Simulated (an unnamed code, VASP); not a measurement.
**C (Graphite 3R): VASP beside the unnamed code**

Aim: how closely do two programs agree when they are given the same cell, functional and k mesh?

Main program and level: unnamed code; plane waves, with VASP 6.6.1 beside it; single point at LDA.

The database entry behind the starting cell is an old determination (1942), so it need not match the best structure at ambient conditions.

## Step 1: The structure

It takes space group R-3m (No. 166, trigonal). Conventional cell: a = 2.456 Å, b = 2.456 Å, c = 10.041 Å, α = 90.00°, β = 90.00°, γ = 120.00°. Nearest to C lie 3 C at 1.42 Å.

Coordinates:

```xyz
14
Lattice="3.6841 -0.7090 -3.3470 -2.4561 -2.8360 -3.3470 -1.2280 3.5450 -3.3470" Properties=species:S:1:pos:R:3 pbc="T T T"
C     0.0000   -1.4180   -5.0473
C    -1.2280    0.7090   -5.0473
C     2.4561   -1.4180   -5.0473
C     1.2280    0.7090   -5.0473
C     0.0000    2.8360   -5.0473
C    -2.4561   -1.4180   -5.0473
C     0.0000    0.0000   -8.3943
C     2.4561    1.4180   -4.9937
C     0.0000   -2.8360   -4.9937
C    -1.2280   -0.7090   -4.9937
C    -2.4561    1.4180   -4.9937
C     1.2280   -0.7090   -4.9937
C     0.0000    1.4180   -4.9937
C     0.0000    0.0000   -1.6467
```

## Step 2: VASP: single point, LDA

A single point gives forces, pressure and levels at one fixed geometry, so differences don't come from the geometry; what else differs is listed under the comparison.

Lines of VASP's logs that name or quote its potential files are left out.

INCAR reads:

```
SYSTEM = C
PREC = Accurate
ENCUT = 400
EDIFF = 1E-05
NELM = 100
ISMEAR = 0
SIGMA = 0.05
LREAL = .FALSE.
ALGO = Normal
GGA = CA
NBANDS = 42
LWAVE = .FALSE.
LCHARG = .FALSE.
KPAR = 2
NCORE = 4
ICORELEVEL = 1
```

POSCAR reads:

```
C
1.0
    3.6840861342     -0.7090027071     -3.3470114498
   -2.4560574228     -2.8360108284     -3.3470114498
   -1.2280287114      3.5450135355     -3.3470114498
C C
1 13
Direct
    0.5502857143      0.6931428571      0.2645714286
    0.2645714286      0.5502857143      0.6931428571
    0.9788571429      0.4074285714      0.1217142857
    0.6931428571      0.2645714286      0.5502857143
    0.4074285714      0.1217142857      0.9788571429
    0.1217142857      0.9788571429      0.4074285714
    0.8360000000      0.8360000000      0.8360000000
    0.8782857143      0.0211428571      0.5925714286
    0.5925714286      0.8782857143      0.0211428571
    0.3068571429      0.7354285714      0.4497142857
    0.0211428571      0.5925714286      0.8782857143
    0.7354285714      0.4497142857      0.3068571429
    0.4497142857      0.3068571429      0.7354285714
    0.1640000000      0.1640000000      0.1640000000
```

KPOINTS reads:

```
Automatic mesh
0
Gamma
3 3 3
0 0 0
```

Potentials, in the order of the species: C and C (PBE family, release 64).

Launch:

```sh
> mpirun -np 8 vasp_std
```

Numbers of over 12 decimals in the logs are rounded to 6 here.

Output:

```text
[banner, memory and clock lines left out]
running    8 mpi-ranks, on    1 nodes
 distrk:  each k-point on    4 cores,    2 groups
 distr:  one band on    4 cores,    1 groups

 POSCAR found type information on POSCAR C C
 POSCAR found :  2 types and      14 ions
|                                                                             |
|               ----> ADVICE to this user running VASP <----                  |
|                                                                             |
|     You enforced a specific xc type in the INCAR file but a different       |
|     [... a line on the potential file left out ...]
|     I HOPE YOU KNOW WHAT YOU ARE DOING!                                     |
|                                                                             |

 LDA part: xc-table for (Slater(with rela. corr.)+CA(PZ))
 , standard interpolation
 POSCAR, INCAR and KPOINTS ok, starting setup
 FFT: planning ... GRIDC
 FFT: planning ... GRID_SOFT
 FFT: planning ... GRID
 WAVECAR not read
 entering main loop
       N       E                     dE             d eps       ncg     rms          rms(c)
DAV:   1     0.158455593641E+03    0.15846E+03   -0.24811E+04   504   0.101E+03
DAV:   2    -0.135580348438E+03   -0.29404E+03   -0.28349E+03   630   0.245E+02
DAV:   3    -0.150431538384E+03   -0.14851E+02   -0.14706E+02   632   0.558E+01
DAV:   4    -0.150654038124E+03   -0.22250E+00   -0.22188E+00   648   0.734E+00
DAV:   5    -0.150659787049E+03   -0.57489E-02   -0.57463E-02   656   0.114E+00    0.169E+01
DAV:   6    -0.143714193231E+03    0.69456E+01   -0.69986E+00   562   0.980E+00    0.966E+00
DAV:   7    -0.141559159400E+03    0.21550E+01   -0.72890E+00   570   0.100E+01    0.260E+00
DAV:   8    -0.141567226983E+03   -0.80676E-02   -0.25561E-01   600   0.186E+00    0.312E-01
DAV:   9    -0.141564542634E+03    0.26843E-02   -0.10961E-02   624   0.424E-01    0.110E-01
DAV:  10    -0.141564573378E+03   -0.30745E-04   -0.57877E-04   636   0.962E-02    0.505E-02
DAV:  11    -0.141564568846E+03    0.45329E-05   -0.31257E-05   528   0.240E-02
   1 F= -.14156457E+03 E0= -.14156457E+03  d E =-.108248E-16
```

Hardware: 8 MPI ranks of AMD EPYC 7R43 (Zen 3), shared host.

Parts of OUTCAR (step 2):

```text
ion  position               nearest neighbor table
   1  0.550  0.693  0.265-  10 1.42  12 1.42   9 1.42
   2  0.265  0.550  0.693-  13 1.42  10 1.42  11 1.42
   3  0.979  0.407  0.122-  14 1.42  11 1.42  12 1.42
   4  0.693  0.265  0.550-  13 1.42  12 1.42   8 1.42
   5  0.407  0.122  0.979-  14 1.42   9 1.42  13 1.42
   6  0.122  0.979  0.407-  14 1.42   8 1.42  10 1.42
   7  0.836  0.836  0.836-   9 1.42  11 1.42   8 1.42
   8  0.878  0.021  0.593-   7 1.42   6 1.42   4 1.42
   9  0.593  0.878  0.021-   7 1.42   5 1.42   1 1.42
  10  0.307  0.735  0.450-   1 1.42   2 1.42   6 1.42
  11  0.021  0.593  0.878-   7 1.42   3 1.42   2 1.42
  12  0.735  0.450  0.307-   1 1.42   4 1.42   3 1.42
  13  0.450  0.307  0.735-   2 1.42   4 1.42   5 1.42
  14  0.164  0.164  0.164-   3 1.42   5 1.42   6 1.42

  LATTYP: Found a trigonal (rhomboedric) cell.
 ALAT       =     5.0276894423
 COS(alpha) =     0.1647659521

 Subroutine GETGRP returns: Found  3 space group operations
 (whereof  1 operations were pure point group operations)

The static configuration has the point symmetry C_1 .
 The point group associated with its full space group is C_3 .

 Found      6 irreducible k-points:

   k-points           NKPTS =      6   k-points in BZ     NKDIM =      6   number of bands    NBANDS=     42

   dimension x,y,z NGX =    36 NGY =   36 NGZ =   36
   dimension x,y,z NGXF=    72 NGYF=   72 NGZF=   72

   ENCUT  =  400.0 eV  29.40 Ry    5.42 a.u.   8.20  8.20  8.20*2*pi/ulx,y,z

   NELECT =      56.0000    total number of electrons

 k-points in reciprocal lattice and weights: Automatic mesh
   0.00000000  0.00000000  0.00000000       0.037
   0.33333333 -0.00000000  0.00000000       0.222
   0.33333333  0.33333333  0.00000000       0.222
  -0.33333333  0.33333333 -0.00000000       0.222
   0.33333333  0.33333333  0.33333333       0.074
  -0.33333333  0.33333333  0.33333333       0.222

 the core state eigenenergies are
   1-  1s   -261.2210
   2-  1s   -261.2207
   3-  1s   -261.2207
   4-  1s   -261.2210
   5-  1s   -261.2207
   6-  1s   -261.2209
   7-  1s   -261.2210
   8-  1s   -261.2212
   9-  1s   -261.2206
  10-  1s   -261.2206
  11-  1s   -261.2210
  12-  1s   -261.2206
  13-  1s   -261.2210
  14-  1s   -261.2210

 E-fermi :   4.3914

 k-point     1 :       0.0000    0.0000    0.0000
  band No.  band energies     occupation
    ...
     24       0.2120      2.00000
     25       0.2120      2.00000
     26       0.2121      2.00000
     27       1.5350      2.00000
     28       1.5350      2.00000
     29       8.2919      0.00000
     30       8.8592      0.00000
     31       8.8592      0.00000
     32       8.8592      0.00000
     33       8.8592      0.00000
    ...

 k-point     2 :       0.3333   -0.0000    0.0000
  band No.  band energies     occupation
    ...
     24       0.1941      2.00000
     25       0.7646      2.00000
     26       2.0805      2.00000
     27       2.2201      2.00000
     28       2.4169      2.00000
     29       6.2198      0.00000
     30       6.6949      0.00000
     31       6.8429      0.00000
     32       9.3378      0.00000
     33       9.8128      0.00000
    ...

 k-point     3 :       0.3333    0.3333    0.0000
  band No.  band energies     occupation
    ...
     24       0.5389      2.00000
     25       0.7422      2.00000
     26       1.2415      2.00000
     27       1.4826      2.00000
     28       3.2834      2.00000
     29       5.8870      0.00000
     30       6.5521      0.00000
     31       7.2119      0.00000
     32       9.2550      0.00000
     33       9.3118      0.00000
    ...

  Total       -4.5820636     -4.5820636     -3.4503186     -0.0000000     -0.0000000      0.0000000
  in kB      -59.9803223    -59.9803223    -45.1655053     -0.0000000     -0.0000000      0.0000000
  external PRESSURE =     -55.0420500 kB  Pullay stress =       0.0000000 kB

  energy-cutoff  :      400.00
  volume of cell :      122.39
      direct lattice vectors                 reciprocal lattice vectors
     3.684086134 -0.709002707 -3.347011450     0.174495688 -0.033581711 -0.099591333
    -2.456057423 -2.836010828 -3.347011450    -0.116330458 -0.134326843 -0.099591333
    -1.228028711  3.545013535 -3.347011450    -0.058165229  0.167908554 -0.099591333

 POSITION                                       TOTAL-FORCE (eV/Angst)
 -----------------------------------------------------------------------------------
      0.00000     -1.41801     -5.04729        -0.000000      0.000000      0.867858
     -1.22803      0.70900     -5.04729        -0.000051      0.000367      0.868037
      2.45606     -1.41801     -5.04729         0.000343     -0.000139      0.868037
      1.22803      0.70900     -5.04729         0.000057      0.000282      0.868077
     -0.00000      2.83601     -5.04729        -0.000292     -0.000228      0.868037
     -2.45606     -1.41801     -5.04729        -0.000273     -0.000092      0.868077
      0.00000      0.00000     -8.39430         0.000216     -0.000190      0.868077
      2.45606      1.41801     -4.99374         0.000000     -0.000000     -0.868231
      0.00000     -2.83601     -4.99374         0.000256      0.000165     -0.867966
     -1.22803     -0.70900     -4.99374         0.000015     -0.000304     -0.867966
     -2.45606      1.41801     -4.99374        -0.000014     -0.000085     -0.868024
      1.22803     -0.70900     -4.99374        -0.000271      0.000139     -0.867966
     -0.00000      1.41801     -4.99374         0.000081      0.000031     -0.868024
      0.00000      0.00000     -1.64673        -0.000067      0.000055     -0.868024
 -----------------------------------------------------------------------------------
    total drift:                                0.000000      0.000001     -0.000450

  FREE ENERGIE OF THE ION-ELECTRON SYSTEM (eV)
  ---------------------------------------------------
  free  energy   TOTEN  =      -141.5645688455 eV

  energy  without entropy=     -141.5645688455  energy(sigma->0) =     -141.56456885

[... 3 further parts left out ...]
```

The gap is read on the k-mesh alone, so it is an upper bound where the band edges lie off the mesh. These are scalar-relativistic Kohn-Sham levels of the ground state, with no core hole, so they are not binding energies. The PAW data sets were made with PBE, though LDA sets exist; this is a small mismatch.

## Step 3: unnamed code: single point, LDA

The unnamed code runs on its default PAW (the set named soft_2) files.

The same cell, functional (in two slightly different forms), mesh and smearing now go to the unnamed code, which takes its cutoff from its data sets.

input.yaml reads:

```yaml
crystal:
  lattice:
    - [3.6840861342, -0.7090027071, -3.3470114498]
    - [-2.4560574228, -2.8360108284, -3.3470114498]
    - [-1.2280287114, 3.5450135355, -3.3470114498]
  atoms:
    - { symbol: C, position: [0.5502857143, 0.6931428571, 0.2645714286] }
    - { symbol: C, position: [0.2645714286, 0.5502857143, 0.6931428571] }
    - { symbol: C, position: [0.9788571429, 0.4074285714, 0.1217142857] }
    - { symbol: C, position: [0.6931428571, 0.2645714286, 0.5502857143] }
    - { symbol: C, position: [0.4074285714, 0.1217142857, 0.9788571429] }
    - { symbol: C, position: [0.1217142857, 0.9788571429, 0.4074285714] }
    - { symbol: C, position: [0.836, 0.836, 0.836] }
    - { symbol: C, position: [0.8782857143, 0.0211428571, 0.5925714286] }
    - { symbol: C, position: [0.5925714286, 0.8782857143, 0.0211428571] }
    - { symbol: C, position: [0.3068571429, 0.7354285714, 0.4497142857] }
    - { symbol: C, position: [0.0211428571, 0.5925714286, 0.8782857143] }
    - { symbol: C, position: [0.7354285714, 0.4497142857, 0.3068571429] }
    - { symbol: C, position: [0.4497142857, 0.3068571429, 0.7354285714] }
    - { symbol: C, position: [0.164, 0.164, 0.164] }
hamiltonian:
  xc: lda
  pseudopotentials: { kind: paw }
kpoints:
  mp_grid: { grid: [3, 3, 3] }
scf:
  occupations: { method: gaussian, width: 0.05 }
  n_extra_bands: 7
output:
  forces: true
  stress: true
  eigenvalues: true
```

Launch:

```sh
> dft run input.yaml --threads 4 --pin off --max-ram 9216MiB --backend cpu --events-out ev --progress --plain --runs-dir out
```

Output:

```text
scf.n_extra_bands = 7 over 28 filled bands (N_el = 56.0): the run solves 35 bands
Engine: dft, x86_64-unknown-linux-gnu
Pseudopotentials: kind: paw
Pseudopotential: C, paw, valence charge 4, recommended cutoff 420 eV (normal), C.paw
Functional definition: SPW92
  exchange = slater_x
  correlation = pw_c
Crystal: 14 atoms, lattice volume = 122.395 Å³
Basis set: ecut = 420 eV, 2399 PW (Γ)
Bands: 35, of which v1, the nominal top of the filled ones, is band 28 counted from 1 (27 counted from 0)
Symmetry: 42 space group operations
Space group: R-3m (ITA 166), of the structure as read, at distance tolerance 5.0e-5 Å
k-points: 6 of 27
Non-local potential: C, projectors of the file, l = 0: 2, l = 1: 2, l = 2: 1
PAW form: soft (Blöchl's): semilocal exchange-correlation on the pseudo side does not see the compensation charge
PAW frozen core: C, regenerated for the run's functional, and the local potential with it (the file was generated under x = pbe(κ = 0.804, μ = 0.219515), c = pbe(β = 0.066725))
PAW one-centre angular grid: C, 110 points (default); XC on 64 Gauss nodes
Initial density: superposition of atomic densities (neutral atoms: chi_scale 0, normalization atom), corrected by the library's trained network
Initial wavefunctions: pseudopotential atomic-orbital guess
Functional: x = slater, c = lda
SCF iter   1: F=—  HF=-3401.528078 eV  |F-HF|=—  |Δ(HF+E_count)|=         —  Δρ=5.89e-3  dr2=1.44e-2  ethr=1.77e-3  ⟨swp⟩=10.2  Hψ=1113  notcnv=0
preconditioner: auto → Resta (q_TF=auto, 2.395 Å⁻¹)  ε∞=4.6  [insulator: Δε(μ)=0.772 eV  Ē_g=13.217 eV  σ=0.050 eV  W_gap=1.00  n_scr=26 (ndim 8)  ℏωp=25.1 eV  f_vac=0.003  D(μ)=0.00/eV (n_scr^D=0)  ε∞_Penn≈4.6]
SCF iter   2: F=—  HF=-3401.525842 eV  |F-HF|=—  |Δ(HF+E_count)|=   2.24e-3  Δρ=3.23e-3  dr2=5.02e-3  ethr=2.57e-5  ⟨swp⟩=1.8  Hψ=330  notcnv=0  defer=3
SCF iter   3: F=—  HF=-3401.524936 eV  |F-HF|=—  |Δ(HF+E_count)|=   9.06e-4  Δρ=2.41e-4  dr2=9.92e-5  ethr=8.96e-6  ⟨swp⟩=1.2  Hψ=201  notcnv=0  defer=3
SCF iter   4: F=—  HF=-3401.524951 eV  |F-HF|=—  |Δ(HF+E_count)|=   1.49e-5  Δρ=6.58e-5  dr2=4.09e-6  ethr=1.77e-7  ⟨swp⟩=2.2  Hψ=368  notcnv=0  defer=3
SCF iter   5: F=—  HF=-3401.524951 eV  |F-HF|=—  |Δ(HF+E_count)|=   7.82e-7  Δρ=1.95e-5  dr2=3.19e-7  ethr=7.31e-9  ⟨swp⟩=2.5  Hψ=352  notcnv=0  defer=3
SCF iter   6: F=-3401.524951 eV  HF=-3401.524951 eV  |F-HF|=3.62e-10  |Δ(HF+E_count)|=  8.62e-10  Δρ=2.68e-6  dr2=3.52e-9  ethr=1.79e-10  ⟨swp⟩=11.0  Hψ=917  notcnv=0
SCF 1 converged in 6 iterations: F = -3401.524951 eV  dr2 = 3.52e-9
  greatest PAW one-centre occupation: 0.667 electrons in one spin orbital (limit 2), on the C atom at site 13 (counted from 0), in its partial waves of l = 0
SCF converged after 6 iterations
Free energy (F): -3401.524951 eV
Harris-Foulkes:  -3401.524951 eV  (|F-HF|=3.62e-10)
Internal energy: -3401.524951 eV  (E = F + TS)
E sigma→0 (E₀):  -3401.524951 eV
Fermi energy:    6.792770 eV
--- Per-component energies (eV) ---
  E_band       = -127.046962
  E_kinetic    = 1275.014061
  E_local      = -2146.961426  (includes V_loc(G=0)·N_el)
  E_nonlocal   = 398.408950
  E_hartree    = 640.938741
  E_xc         = -665.770164
  E_vxc        = -827.744650  (∫ρ·V_xc dr)
  E_paw        = -1286.718909  (= ΣΔE_a)
  E_vpaw       = -107.643277  (= ΣTr[D̂ρ^β])
  E_aug_tail   = 0.000134  (compensation charges beyond the density's cutoff)
  E_ewald      = -1617.315993
  E_core_change = 0.879655  (= ΣΔE_core)
  E_smearing   = -0.000000  (= −TS)
  E_closure    = -0.000000  (closes the sum)
  Σ components = -3401.524951   (vs F -3401.524951, Δ=0.00e0)
--- Forces (eV/Å), atoms counted from 1 ---
  atom   1  C      0.00000000    -0.00000000     0.87383768
  atom   2  C      0.00000000    -0.00000000     0.87383768
  atom   3  C      0.00000000    -0.00000000     0.87383768
  atom   4  C      0.00000000    -0.00000000     0.87383768
  atom   5  C      0.00000000    -0.00000000     0.87383768
  atom   6  C      0.00000000    -0.00000000     0.87383768
  atom   7  C      0.00000000    -0.00000000     0.87383768
  atom   8  C     -0.00000000     0.00000000    -0.87383768
  atom   9  C     -0.00000000     0.00000000    -0.87383768
  atom  10  C     -0.00000000     0.00000000    -0.87383768
  atom  11  C     -0.00000000     0.00000000    -0.87383768
  atom  12  C     -0.00000000     0.00000000    -0.87383768
  atom  13  C     -0.00000000     0.00000000    -0.87383768
  atom  14  C     -0.00000000     0.00000000    -0.87383768
  max |Σ_I F_I| component: 2.44e-15 eV/Å
--- Stress (GPa, compression-positive) ---
       -5.492729       0.000000      -0.000000
       -0.000000      -5.492729       0.000000
       -0.000000       0.000000      -1.361060
  P = ⅓ Tr σ = -4.1155 GPa (-41.155 kbar)
--- Band table (eV; the first three rows and the last of 6) ---
  k-point 0: bands = [... 24 lower, 2.5262, 2.5262, 3.8436, 3.8436, 10.6162, 11.1457, 11.1457, 11.1457, ... 3 higher]
  k-point 1: bands = [... 24 lower, 3.0752, 4.3875, 4.5292, 4.7246, 8.5216, 8.9919, 9.1439, 11.6585, ... 3 higher]
  k-point 2: bands = [... 24 lower, 3.0530, 3.5517, 3.7935, 5.5871, 8.1886, 8.8535, 9.5049, 11.5484, ... 3 higher]
  k-point 5: bands = [... 24 lower, 3.0516, 4.4260, 4.9141, 5.0397, 8.1136, 8.5798, 8.8947, 11.3144, ... 3 higher]
```

It took 0.61 s on 4 threads of Intel Xeon at 2.60GHz (Ice Lake), shared host; peak memory 0.44 GiB.

The run ends at a pressure of -4.12 GPa, with forces up to 0.87 eV/Å.

## Step 4: Side by side

Known differences besides the PAW data sets themselves: the two LDA forms differ slightly; the cutoff is 420 eV in the unnamed code and 400 eV in VASP; the unnamed code makes its cores anew for this functional, VASP keeps those of its PBE data sets. Total energies have different zeros and are not compared.

The two programs side by side:

```tsv
quantity	unnamed code	VASP	difference
pressure (GPa)	-4.12	-5.50	+1.39
gap on the k mesh (eV)	0.771	0.776	-0.005
```

Forces on 10 of the 14 atoms, picked by the larger force of the two programs (eV/Å; atoms numbered as in POSCAR):

```tsv
atom	unnamed code x, y, z	VASP x, y, z
C1	0.000, 0.000, 0.874	0.000, 0.000, 0.868
C3	0.000, 0.000, 0.874	0.000, 0.000, 0.868
C7	0.000, 0.000, 0.874	0.000, 0.000, 0.868
C8	0.000, 0.000, -0.874	0.000, 0.000, -0.868
C9	0.000, 0.000, -0.874	0.000, 0.000, -0.868
C10	0.000, 0.000, -0.874	0.000, 0.000, -0.868
C11	0.000, 0.000, -0.874	0.000, 0.000, -0.868
C12	0.000, 0.000, -0.874	0.000, 0.000, -0.868
C13	0.000, 0.000, -0.874	0.000, 0.000, -0.868
C14	0.000, 0.000, -0.874	0.000, 0.000, -0.868
```

The forces differ by 3.4 meV/Å r.m.s., which is 0.7 % of the r.m.s. force of 0.50 eV/Å (both taken over all components). The unnamed code's pressure holds a Pulay correction of 0.70 GPa; VASP's holds none.

## Step 5: What moves the difference

The difference is large enough to ask for its cause, so further runs change the set-up of one program at a time, as the table lists.

```tsv
run	difference in pressure (GPa)
as above	1.4
cores kept as stored, as VASP does, whose cores stay as stored	1.8
The unnamed code's larger PAW set (cutoff 800 eV)	1.5
norm-conserving potentials (cutoff 1116 eV)	2.7
```

Wall times of the further runs, in the table's order: the unnamed code 0.67 s, the unnamed code 2.7 s and the unnamed code 1.6 s, on 4 threads of Intel Xeon at 2.60GHz (Ice Lake), shared host.

## Step 6: Results

- difference in pressure (single point, LDA): 1.4 GPa

What this shows: The difference in pressure is 1.4 GPa (single point, LDA), beyond the 1 GPa picked in this series as the mark of a large difference. For single point, LDA: no further run halves the difference in pressure; only the unnamed code's side was varied. Differences of this kind measure data sets and numerical settings, not the functional's error against experiment.

[Lines on the potential files, build, host, timing and source positions are cut from VASP's logs without a mark.]

[Logs are printed without paths, hosts, clocks, repeated set-up lines and the standing remarks that a program may print on its own settings, such as how far it seeks lower states.]

[Hosts, paths, dates, database ids (printed as entryN), source tags and the programs' standing remarks are cut or masked in the printed files.]
